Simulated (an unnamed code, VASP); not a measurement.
# Cross-check of TiS2 between VASP and the unnamed code

Wanted: the spread between two codes on one cell, functional and k mesh. The cell is taken from a series of runs on this material, whose earlier steps may have relaxed, scaled, displaced or heated it; both programs get it as it stands. Other levels of theory on this material are compared in a session of their own.

Method: plane waves, with VASP 6.6.1 beside it; PBE with D3(BJ), in the unnamed code.

### Step 1. Starting point

The structure is trigonal, space group P-3m1 (No. 164). Conventional cell: a = 3.360 Å, b = 3.360 Å, c = 5.520 Å, α = 90.00°, β = 90.00°, γ = 120.00°. Nearest to S lie 3 Ti at 2.41 Å. Ti has 6 S at 2.41 Å nearest. Farther neighbours and most contacts between anions are not listed.

### Step 2. The unnamed code: relaxation of cell and atoms, PBE with D3(BJ)

The unnamed code runs on its PAW soft_1 files.

The relaxed volume is the usual yardstick between codes: in a stiff, nearly cubic crystal its relative difference is about their pressure difference at one cell divided by the bulk modulus.

The input, input.yaml:

```yaml
crystal:
  lattice:
    - [3.3603863725, 0.0, 0.0]
    - [-1.6801931862, 2.9101799651, 0.0]
    - [0.0, 0.0, 5.5204162119]
  atoms:
    - { symbol: S, position: [0.3333333333, 0.6666666667, 0.2586673041] }
    - { symbol: S, position: [0.6666666667, 0.3333333333, 0.7413326959] }
    - { symbol: Ti, position: [0.0, 0.0, 0.0] }
kpoints:
  mp_grid: { grid: [15, 15, 8] }
hamiltonian:
  xc: pbe
  dispersion: d3bj
  pseudopotentials: { kind: paw, paw: { folder: soft_1 } }
scf:
  occupations: { method: methfessel_paxton, width: 0.2 }
output:
  forces: true
  stress: true
  eigenvalues: true
relax:
  adjacent_minimum: "off"
  f_tol: 0.001
  max_steps: 60
  cell: { stress_tol: 0.01 }
```

Launch:

```bash
$ dft run input.yaml --threads 4 --pin off --max-ram 10240MiB --backend cpu --events-out ev --progress --plain --runs-dir out
```

Numbers of over 12 decimals in the logs are rounded to 6 here.

The program printed:

```text
Engine: dft, x86_64-unknown-linux-gnu
Pseudopotentials: kind: paw
Pseudopotential: S, paw, valence charge 6, recommended cutoff 420 eV (normal), soft_1/S.paw
Pseudopotential: Ti, paw, valence charge 12, recommended cutoff 420 eV (normal), soft_1/Ti.paw
Functional definition: PBE
  parameter kappa = 0.804
  parameter beta = 0.066725
  exchange = pbe_x(kappa = kappa, mu = beta*pi^2/3)
  correlation = pbe_c(beta = beta)
Crystal: 3 atoms, lattice volume = 53.986 Å³
Basis set: ecut = 420 eV, 1099 PW (Γ), exchange–correlation on 48×48×80 points (8 copies of the dense FFT grid, shifted against one another)
Bands: 16, of which v1, the nominal top of the filled ones, is band 12 counted from 1 (11 counted from 0)
Symmetry: 12 space group operations
Space group: P-3m1 (ITA 164), of the structure as read, at distance tolerance 3.8e-5 Å
k-points: 192 of 1800
Non-local potential: S, projectors of the file, l = 0: 2, l = 1: 2, l = 2: 1
Non-local potential: Ti, projectors of the file, l = 0: 3, l = 1: 2, l = 2: 3, l = 3: 1
PAW form: soft (Blöchl's): semilocal exchange-correlation on the pseudo side does not see the compensation charge
PAW one-centre angular grid: S, 110 points (default); XC on 64 Gauss nodes
PAW one-centre angular grid: Ti, 590 points (default); XC on 64 Gauss nodes
Initial density: superposition of atomic densities (chi_scale 0.1, normalization cell, long waves kept (reshape's long-wave potential 0.05 eV rms))
Initial wavefunctions: pseudopotential atomic-orbital guess
Functional: x = pbe(κ = 0.804, μ = 0.219515), c = pbe(β = 0.066725)
SCF iter   1: F=—  HF=-4310.602617 eV  |F-HF|=—  |Δ(HF+E_count)|=         —  Δρ=9.23e-2  dr2=1.42e1  ethr=3.10e-3  ⟨swp⟩=5.5  Hψ=16539  notcnv=0
preconditioner: auto → Kerker (q_TF=auto, 2.383 Å⁻¹)  [metal: Δε(μ)=0.013 eV  Ē_g=6.538 eV  σ=0.200 eV  W_gap=0.06  n_scr=10 (ndim 8)  ℏωp=20.2 eV  f_vac=0.000  D(μ)=1.36/eV (n_scr^D=2)]
SCF iter   2: F=—  HF=-4309.493231 eV  |F-HF|=—  |Δ(HF+E_count)|=    1.11e0  S|Δr|=    0.00e0  Δρ=4.77e-2  dr2=4.69e0  ethr=3.10e-3  ⟨swp⟩=2.7  Hψ=5498  notcnv=0
SCF iter   3: F=—  HF=-4308.861852 eV  |F-HF|=—  |Δ(HF+E_count)|=   6.31e-1  S|Δr|=    0.00e0  Δρ=9.83e-3  dr2=1.68e-1  ethr=3.10e-3  ⟨swp⟩=3.0  Hψ=5374  notcnv=0
SCF iter   4: F=—  HF=-4308.840375 eV  |F-HF|=—  |Δ(HF+E_count)|=   2.15e-2  S|Δr|=    0.00e0  Δρ=3.76e-3  dr2=1.22e-2  ethr=7.00e-4  ⟨swp⟩=1.4  Hψ=4500  notcnv=0
SCF iter   5: F=—  HF=-4308.841806 eV  |F-HF|=—  |Δ(HF+E_count)|=   1.43e-3  S|Δr|=    0.00e0  Δρ=1.51e-3  dr2=1.79e-3  ethr=5.09e-5  ⟨swp⟩=2.0  Hψ=4243  notcnv=0
SCF iter   6: F=—  HF=-4308.842323 eV  |F-HF|=—  |Δ(HF+E_count)|=   5.17e-4  S|Δr|=    0.00e0  Δρ=4.44e-4  dr2=1.43e-4  ethr=7.44e-6  ⟨swp⟩=2.0  Hψ=4196  notcnv=0
SCF iter   7: F=—  HF=-4308.842359 eV  |F-HF|=—  |Δ(HF+E_count)|=   3.67e-5  S|Δr|=    0.00e0  Δρ=9.24e-5  dr2=6.86e-6  ethr=5.98e-7  ⟨swp⟩=2.4  Hψ=4971  notcnv=0
SCF iter   8: F=—  HF=-4308.842331 eV  |F-HF|=—  |Δ(HF+E_count)|=   2.81e-5  S|Δr|=    0.00e0  Δρ=2.13e-5  dr2=3.07e-7  ethr=2.86e-8  ⟨swp⟩=2.2  Hψ=4475  notcnv=0
SCF iter   9: F=-4308.842332 eV  HF=-4308.842332 eV  |F-HF|=3.28e-8  |Δ(HF+E_count)|=   2.86e-7  S|Δr|=    0.00e0  Δρ=8.38e-6  dr2=5.43e-8  ethr=4.17e-10  ⟨swp⟩=7.4  Hψ=15360  notcnv=0
SCF 1 converged in 9 iterations: F = -4308.842332 eV  dr2 = 5.43e-8
  greatest PAW one-centre occupation: 0.999 electrons in one spin orbital (limit 2), on the Ti atom at site 2 (counted from 0), in its partial waves of l = 0
relax step   1: F+E_penalty+E_count = -4308.84233151 eV  Δ(F+E_penalty+E_count) = +0.000e0 eV  max|allowed force component| = 1.936e-3 eV/Å  Δτ_max = 0.0000 Å  P = +0.010 GPa  Ω = 53.986 Å³  (9 SCF iters, dr2 threshold 1.00e-7 eV, accepted)
[...]
relax step   2: F+E_penalty+E_count = -4308.84232310 eV  Δ(F+E_penalty+E_count) = +8.405e-6 eV  max|allowed force component| = 3.330e-3 eV/Å  Δτ_max = 0.0013 Å  P = +0.003 GPa  Ω = 54.034 Å³  energy of the carried Pulay correction = -1.023e-5 eV  (6 SCF iters, dr2 threshold 7.19e-10 eV, accepted)
[...]
relax step   3: F+E_penalty+E_count = -4308.84232784 eV  Δ(F+E_penalty+E_count) = -4.735e-6 eV  max|allowed force component| = 3.207e-4 eV/Å  Δτ_max = 0.0005 Å  P = +0.002 GPa  Ω = 54.018 Å³  energy of the carried Pulay correction = -6.862e-6 eV  (5 SCF iters, dr2 threshold 6.93e-10 eV, accepted)
[...]
relax step   4: F+E_penalty+E_count = -4308.84233608 eV  Δ(F+E_penalty+E_count) = -8.245e-6 eV  max|allowed force component| = 3.206e-4 eV/Å  Δτ_max = 0.0000 Å  P = +0.002 GPa  Ω = 54.018 Å³  stress off target by 3.03e-3 GPa  SCF on the basis re-selected at this cell (its energy is not comparable with the rows above)  (7 SCF iters)
basis re-selected at this cell: Δ(F+E_penalty+E_count) = -8.245e-6 eV, ΔP = -0.000 GPa vs the last step (what re-selecting the basis moved, of the pressure what is left beyond the Pulay correction that the steps carried, after the strain that the cell walked since its last selection, with what the two solves' SCF thresholds leave and, on support functions, any second-order correction that the steps lacked; it is no m [...]
SCF converged after 7 iterations
Stability not checked: this state was not tested for a lower state beside it, because cold or Methfessel-Paxton smearing, or corrected tetrahedra, fill the levels in a way that the test cannot read (fill_not_monotonic; see scf.lower_state_search)
Free energy (F): -4308.842336 eV
Harris-Foulkes:  -4308.842336 eV  (|F-HF|=9.09e-13)
Internal energy: -4308.844568 eV  (E = F + TS)
E sigma→0 (E₀):  -4308.842894 eV
Entropy (-TS):   0.002232 eV (0.744 meV/atom)
Fermi energy:    8.634767 eV
--- Per-component energies (eV) ---
  E_band       = -195.664848
  E_kinetic    = 491.784471
  E_local      = -1543.985354  (includes V_loc(G=0)·N_el)
  E_nonlocal   = 128.235584
  E_hartree    = 615.716136
  E_xc         = -294.961811
  E_vxc        = -312.216277  (∫ρ·V_xc dr)
  E_paw        = -2257.967382  (= ΣΔE_a)
  E_vpaw       = -190.915465  (= ΣTr[D̂ρ^β])
  E_aug_tail   = -0.000072  (compensation charges beyond the density's cutoff)
  E_ewald      = -1446.437125
  E_disp       = -1.229014  (pairwise vdW)
  E_smearing   = 0.002232  (= −TS)
  E_closure    = -0.000000  (closes the sum)
  Σ components = -4308.842336   (vs F -4308.842336, Δ=0.00e0)
--- Forces (eV/Å), atoms counted from 1 ---
  atom   1  S      0.00000000    -0.00000000     0.00032063
  atom   2  S     -0.00000000     0.00000000    -0.00032063
  atom   3  Ti    -0.00000000    -0.00000000     0.00000000
  max |Σ_I F_I| component: 1.85e-17 eV/Å
--- Stress (GPa, compression-positive) ---
        0.001466      -0.000000      -0.000000
       -0.000000       0.001466      -0.000000
       -0.000000      -0.000000       0.003025
  P = ⅓ Tr σ = 0.0020 GPa (0.020 kbar)
--- Band table (eV; the first three rows and the last of 192) ---
  k-point 0: bands = [... 8 lower, 5.8484, 8.7989, 8.7989, 8.8042, 9.1767, 9.1767, 9.5172, 12.1096]
  k-point 1: bands = [... 8 lower, 5.8576, 8.3146, 8.7584, 8.7584, 9.1738, 9.1738, 9.7828, 12.1723]
  k-point 2: bands = [... 8 lower, 5.8804, 7.4476, 8.6652, 8.6652, 9.1649, 9.1649, 10.0533, 12.3235]
  k-point 191: bands = [... 8 lower, 4.7713, 5.3536, 6.4042, 6.4042, 9.9369, 10.1364, 10.1364, 12.5116]
--- Relaxed structure (3 steps of the walk, 3 accepted, 1 SCFs on fresh bases) ---
  F+E_penalty+E_count = -4308.84233608 eV   max|allowed force component| = 3.206e-4 eV/Å   (the final SCF, on the basis selected at the relaxed cell)
  cell:  # Å, volume = 54.0182 Å³
    - [3.360558, -2.8868998819205415e-11, 1.0169929143463397e-19]
    - [-1.680279, 2.910329, 0]
    - [1.6707079333890496e-19, 0, 5.523144]
  atoms:
    - { symbol: S, position: [0.333333, 0.666667, 0.258519] }
    - { symbol: S, position: [0.666667, 0.333333, 0.741481] }
    - { symbol: Ti, position: [0, 0, 0] }
```

Run time: 34 s. Hardware: 4 threads of Intel Xeon at 2.50GHz (Skylake/Cascade Lake), shared host; peak memory 0.51 GiB.

### Step 3. VASP: relaxation of cell and atoms, PBE with D3(BJ)

The same cell, functional, mesh and smearing now go to VASP, with its own data sets.

Lines of VASP's logs that name or quote its potential files are left out.

The input, INCAR:

```
SYSTEM = TiS2
PREC = Accurate
ENCUT = 500
EDIFF = 1E-07
NELM = 120
ISMEAR = 1
SIGMA = 0.2
LREAL = .FALSE.
ALGO = Normal
GGA = PE
IVDW = 12
NBANDS = 18
LASPH = .TRUE.
LORBIT = 11
LWAVE = .FALSE.
LCHARG = .FALSE.
ISIF = 3
IBRION = 2
NSW = 80
EDIFFG = -0.005
GGA_COMPAT = .FALSE.
NELMIN = 4
KPAR = 2
```

The input, POSCAR:

```
TiS2
1.0
    3.3603860000      0.0000000000      0.0000000000
   -1.6801930000      2.9101800000      0.0000000000
    0.0000000000      0.0000000000      5.5204160000
S Ti
2 1
Direct
    0.3333333333      0.6666666667      0.2586672816
    0.6666666667      0.3333333333      0.7413327184
    0.0000000000      0.0000000000      0.0000000000
```

The input, KPOINTS:

```
Automatic mesh
0
Gamma
15 15 8
0 0 0
```

Potentials, in the order of the species: S and Ti_sv (PBE family, release 64).

Launch:

```bash
$ mpirun -np 2 vasp_std
```

The program printed:

```text
[banner, memory and clock lines left out]
running    2 mpi-ranks, on    1 nodes
 distrk:  each k-point on    1 cores,    2 groups
 distr:  one band on    1 cores,    1 groups

 POSCAR found type information on POSCAR S Ti
 POSCAR found :  2 types and       3 ions
 LDA part: xc-table for (Slater+PW92), standard interpolation
 POSCAR, INCAR and KPOINTS ok, starting setup
 FFT: planning ... GRIDC
 FFT: planning ... GRID_SOFT
 FFT: planning ... GRID
 WAVECAR not read
 entering main loop
       N       E                     dE             d eps       ncg     rms          rms(c)
DAV:   1     0.205252323568E+03    0.20525E+03   -0.11504E+04  6912   0.132E+03
DAV:   2    -0.238511197200E+01   -0.20764E+03   -0.20230E+03  7256   0.347E+02
DAV:   3    -0.226949717280E+02   -0.20310E+02   -0.19756E+02  9898   0.103E+02
DAV:   4    -0.234516778160E+02   -0.75671E+00   -0.75527E+00  8980   0.187E+01
DAV:   5    -0.234783113919E+02   -0.26634E-01   -0.26626E-01 10304   0.327E+00    0.149E+01
DAV:   6    -0.209535050742E+02    0.25248E+01   -0.30530E+01  8284   0.465E+01    0.108E+01
DAV:   7    -0.201418101110E+02    0.81169E+00   -0.16369E+01  8694   0.303E+01    0.613E+00
DAV:   8    -0.199319355809E+02    0.20987E+00   -0.29532E+00  8094   0.142E+01    0.271E+00
DAV:   9    -0.198750170316E+02    0.56919E-01   -0.42398E-01  8498   0.523E+00    0.662E-01
DAV:  10    -0.198754943162E+02   -0.47728E-03   -0.18939E-02  7988   0.114E+00    0.365E-01
DAV:  11    -0.198773133353E+02   -0.18190E-02   -0.11615E-02 10428   0.787E-01    0.371E-01
DAV:  12    -0.198755142613E+02    0.17991E-02   -0.75192E-03  9598   0.625E-01    0.848E-02
DAV:  13    -0.198755486216E+02   -0.34360E-04   -0.18604E-04  7720   0.106E-01    0.595E-02
DAV:  14    -0.198755225010E+02    0.26121E-04   -0.98253E-05  9166   0.666E-02    0.106E-02
DAV:  15    -0.198755227183E+02   -0.21732E-06   -0.30149E-06  7810   0.136E-02    0.897E-03
DAV:  16    -0.198755219677E+02    0.75061E-06   -0.51302E-06  8996   0.149E-02    0.243E-03
DAV:  17    -0.198755220549E+02   -0.87265E-07   -0.35069E-07  7578   0.516E-03
   1 F= -.21105047E+02 E0= -.21105790E+02  d E =-.211050E+02
[...]
2 F= -.21105062E+02 E0= -.21105798E+02  d E =-.148341E-04
[...]
3 F= -.21105062E+02 E0= -.21105799E+02  d E =-.151987E-04
[...]
4 F= -.21105062E+02 E0= -.21105800E+02  d E =-.150384E-04
 curvature:  -0.42 expect dE=-0.501E-05 dE for cont linesearch -0.204E-08
 trial: gam= 0.40093 g(F)=  0.549E-05 g(S)=  0.649E-05 ort =-0.388E-06 (trialstep = 0.967E+00)
 search vector abs. value=  0.166E-04
 bond charge predicted
       N       E                     dE             d eps       ncg     rms          rms(c)
DAV:   1    -0.198745660751E+02   -0.32671E-04   -0.93404E-04  7388   0.334E-01    0.278E-02
DAV:   2    -0.198745605996E+02    0.54754E-05   -0.16569E-04  8286   0.923E-02    0.260E-02
DAV:   3    -0.198745530593E+02    0.75404E-05   -0.64695E-05  8408   0.625E-02    0.115E-02
DAV:   4    -0.198745508560E+02    0.22032E-05   -0.41971E-06  8144   0.179E-02    0.278E-03
DAV:   5    -0.198745507326E+02    0.12349E-06   -0.34753E-07  7894   0.486E-03    0.131E-03
DAV:   6    -0.198745507273E+02    0.52764E-08   -0.22158E-08  4398   0.119E-03
   5 F= -.21105066E+02 E0= -.21105799E+02  d E =-.429148E-05
 trial-energy change:   -0.000004  1 .order   -0.000005   -0.000011    0.000001
 step:   0.8393(harm=  0.8885)  dis= 0.00033  next Energy=   -21.105066 (dE=-0.436E-05)
 reached required accuracy - stopping structural energy minimisation
```

Parts of OUTCAR (step 3):

```text
ion  position               nearest neighbor table
   1  0.333  0.667  0.259-   3 2.41   3 2.41   3 2.41
   2  0.667  0.333  0.741-   3 2.41   3 2.41   3 2.41
   3  0.000  0.000  0.000-   1 2.41   2 2.41   2 2.41   1 2.41   2 2.41   1 2.41

  LATTYP: Found a hexagonal cell.
 ALAT       =     3.3603860000
 C/A-ratio  =     1.6427922268

 Subroutine GETGRP returns: Found 12 space group operations
 (whereof 12 operations were pure point group operations)

The static configuration has the point symmetry D_3d.

 Found    192 irreducible k-points:

   k-points           NKPTS =    192   k-points in BZ     NKDIM =    192   number of bands    NBANDS=     18

   dimension x,y,z NGX =    28 NGY =   28 NGZ =   40
   dimension x,y,z NGXF=    56 NGYF=   56 NGZF=   80

   ENCUT  =  500.0 eV  36.75 Ry    6.06 a.u.   6.13  6.13 10.06*2*pi/ulx,y,z

   NELECT =      24.0000    total number of electrons

 k-points in reciprocal lattice and weights: Automatic mesh
   0.00000000  0.00000000  0.00000000       0.001
   0.06666667  0.00000000  0.00000000       0.003
   0.13333333  0.00000000  0.00000000       0.003
   0.20000000  0.00000000  0.00000000       0.003
   0.26666667  0.00000000  0.00000000       0.003
   0.33333333  0.00000000  0.00000000       0.003
   0.40000000 -0.00000000  0.00000000       0.003
   0.46666667 -0.00000000  0.00000000       0.003
   0.06666667  0.06666667  0.00000000       0.003
[...]
0.33333333  0.26666667  0.50000000       0.007
   0.33333333  0.33333333  0.50000000       0.001

 Edisp (eV)   -1.23053

 average (electrostatic) potential at core
       1 -85.0803       2 -85.0803       3 -75.4939

 E-fermi :   6.1512

 k-point     1 :       0.0000    0.0000    0.0000
  band No.  band energies     occupation
    ...
      5      -7.8750      2.00000
      6      -5.9702      2.00000
      7       0.4625      2.00000
      8       3.3814      2.00000
      9       3.3814      2.00000
     10       6.3199     -0.00071
     11       6.3254     -0.01211
     12       6.3254     -0.01211
     13       6.6996     -0.00073
     14       6.6996     -0.00073
    ...

 k-point     2 :       0.0667    0.0000    0.0000
  band No.  band energies     occupation
    ...
      7       0.5316      2.00000
      8       3.2775      2.00000
      9       3.4007      2.00000
     10       5.7821      2.02547
     11       5.9947      1.97100
     12       6.2958      0.06489
     13       6.8309     -0.00002
     14       7.0037     -0.00000
     15       7.1638     -0.00000
     16       9.5254     -0.00000
    ...

 k-point     3 :       0.1333    0.0000    0.0000
  band No.  band energies     occupation
    ...
      8       3.0189      2.00000
      9       3.4519      2.00000
     10       4.8690      2.00000
     11       5.5523      2.00019
     12       6.1314      1.16695
     13       6.7852     -0.00007
     14       7.3556     -0.00000
     15       7.4209     -0.00000
     16       9.4476     -0.00000
     17       9.5998     -0.00000
    ...

 Edisp (eV)   -1.23052

  Total      -0.00093    -0.00093    -0.00379     0.00000     0.00000     0.00000
  in kB      -0.02759    -0.02759    -0.11271     0.00000     0.00000     0.00000
  external pressure =       -0.06 kB  Pullay stress =        0.00 kB

  energy-cutoff  :      500.00
  volume of cell :       53.94
      direct lattice vectors                 reciprocal lattice vectors
     3.358463298 -0.000000000  0.000000000     0.297755227  0.171909039  0.000000000
    -1.679231649  2.908514890 -0.000000000     0.000000000  0.343818078  0.000000000
     0.000000000 -0.000000000  5.522360909     0.000000000  0.000000000  0.181081971

 POSITION                                       TOTAL-FORCE (eV/Angst)
 -----------------------------------------------------------------------------------
     -0.00000      1.93901      1.42890         0.000000      0.000000     -0.000111
      1.67923      0.96950      4.09346        -0.000000     -0.000000      0.000111
      1.67923      2.90851     -0.00000        -0.000000      0.000000      0.000000
 -----------------------------------------------------------------------------------
    total drift:                               -0.000000      0.000000     -0.000000

  FREE ENERGIE OF THE ION-ELECTRON SYSTEM (eV)
  ---------------------------------------------------
  free  energy   TOTEN  =       -21.1050662841 eV

  energy  without entropy=      -21.1072647766  energy(sigma->0) =      -21.10579911

 reached required accuracy - stopping structural energy minimisation

 total charge
# of ion       s       p       d       tot
------------------------------------------
    1        1.358   2.378   0.000   3.736
    2        1.358   2.378   0.000   3.736
    3        2.192   6.201   1.832  10.225
--------------------------------------------------
tot          4.908  10.958   1.832  17.698

[... 3 further parts left out ...]
```

CONTCAR:

```
TiS2
   1.00000000000000
     3.3584632975774671   -0.0000000000000000    0.0000000000000000
    -1.6792316487887335    2.9085148902445819   -0.0000000000000000
     0.0000000000000000   -0.0000000000000000    5.5223609086655081
  S               Ti
     2     1
Direct
     0.3333333332999970    0.6666666667000030    0.2587474880699189
     0.6666666667000030    0.3333333332999970    0.7412525119300811
     1.0000000000000000    1.0000000000000000    0.0000000000000000
```

### Step 4. Differences

Known differences besides the potentials themselves: the cutoff is 420 eV in the unnamed code and 500 eV in VASP; the unnamed code adds a Pulay correction to the stress that steers its cell, VASP none. Total energies have different zeros and are not compared.

Both answers:

```
                                         quantity  unnamed  VASP  difference
                                      volume (Å³)   54.02  53.94     +0.14 %
edge a after relaxation, in the typed setting (Å)   3.361  3.358     +0.06 %
edge c after relaxation, in the typed setting (Å)   5.523  5.522     +0.01 %
```

### Step 5. Results

| Item | Value |
| --- | --- |
| difference in volume (relaxation of cell and atoms, PBE with D3(BJ)) | 0.14 % |

What this shows: The difference in volume is 0.14 % (relaxation of cell and atoms, PBE with D3(BJ)), within the 1.2 % picked in this series as the mark of a large difference, as far as the stopping tolerances let one tell. 14 further pairs of this series are not shown here. How closely two codes agree says nothing of how well the functional describes the real material.

[Lines on the potential files, build, host, timing and source positions are cut from VASP's logs without a mark.]

[Logs are printed without paths, hosts, clocks, repeated set-up lines and the standing remarks that a program may print on its own settings, such as how far it seeks lower states.]

[Hosts, paths, dates, database ids (printed as entryN), source tags and the programs' standing remarks are cut or masked in the printed files.]

[VASP runs that did not converge can be left out without a line of their own.]
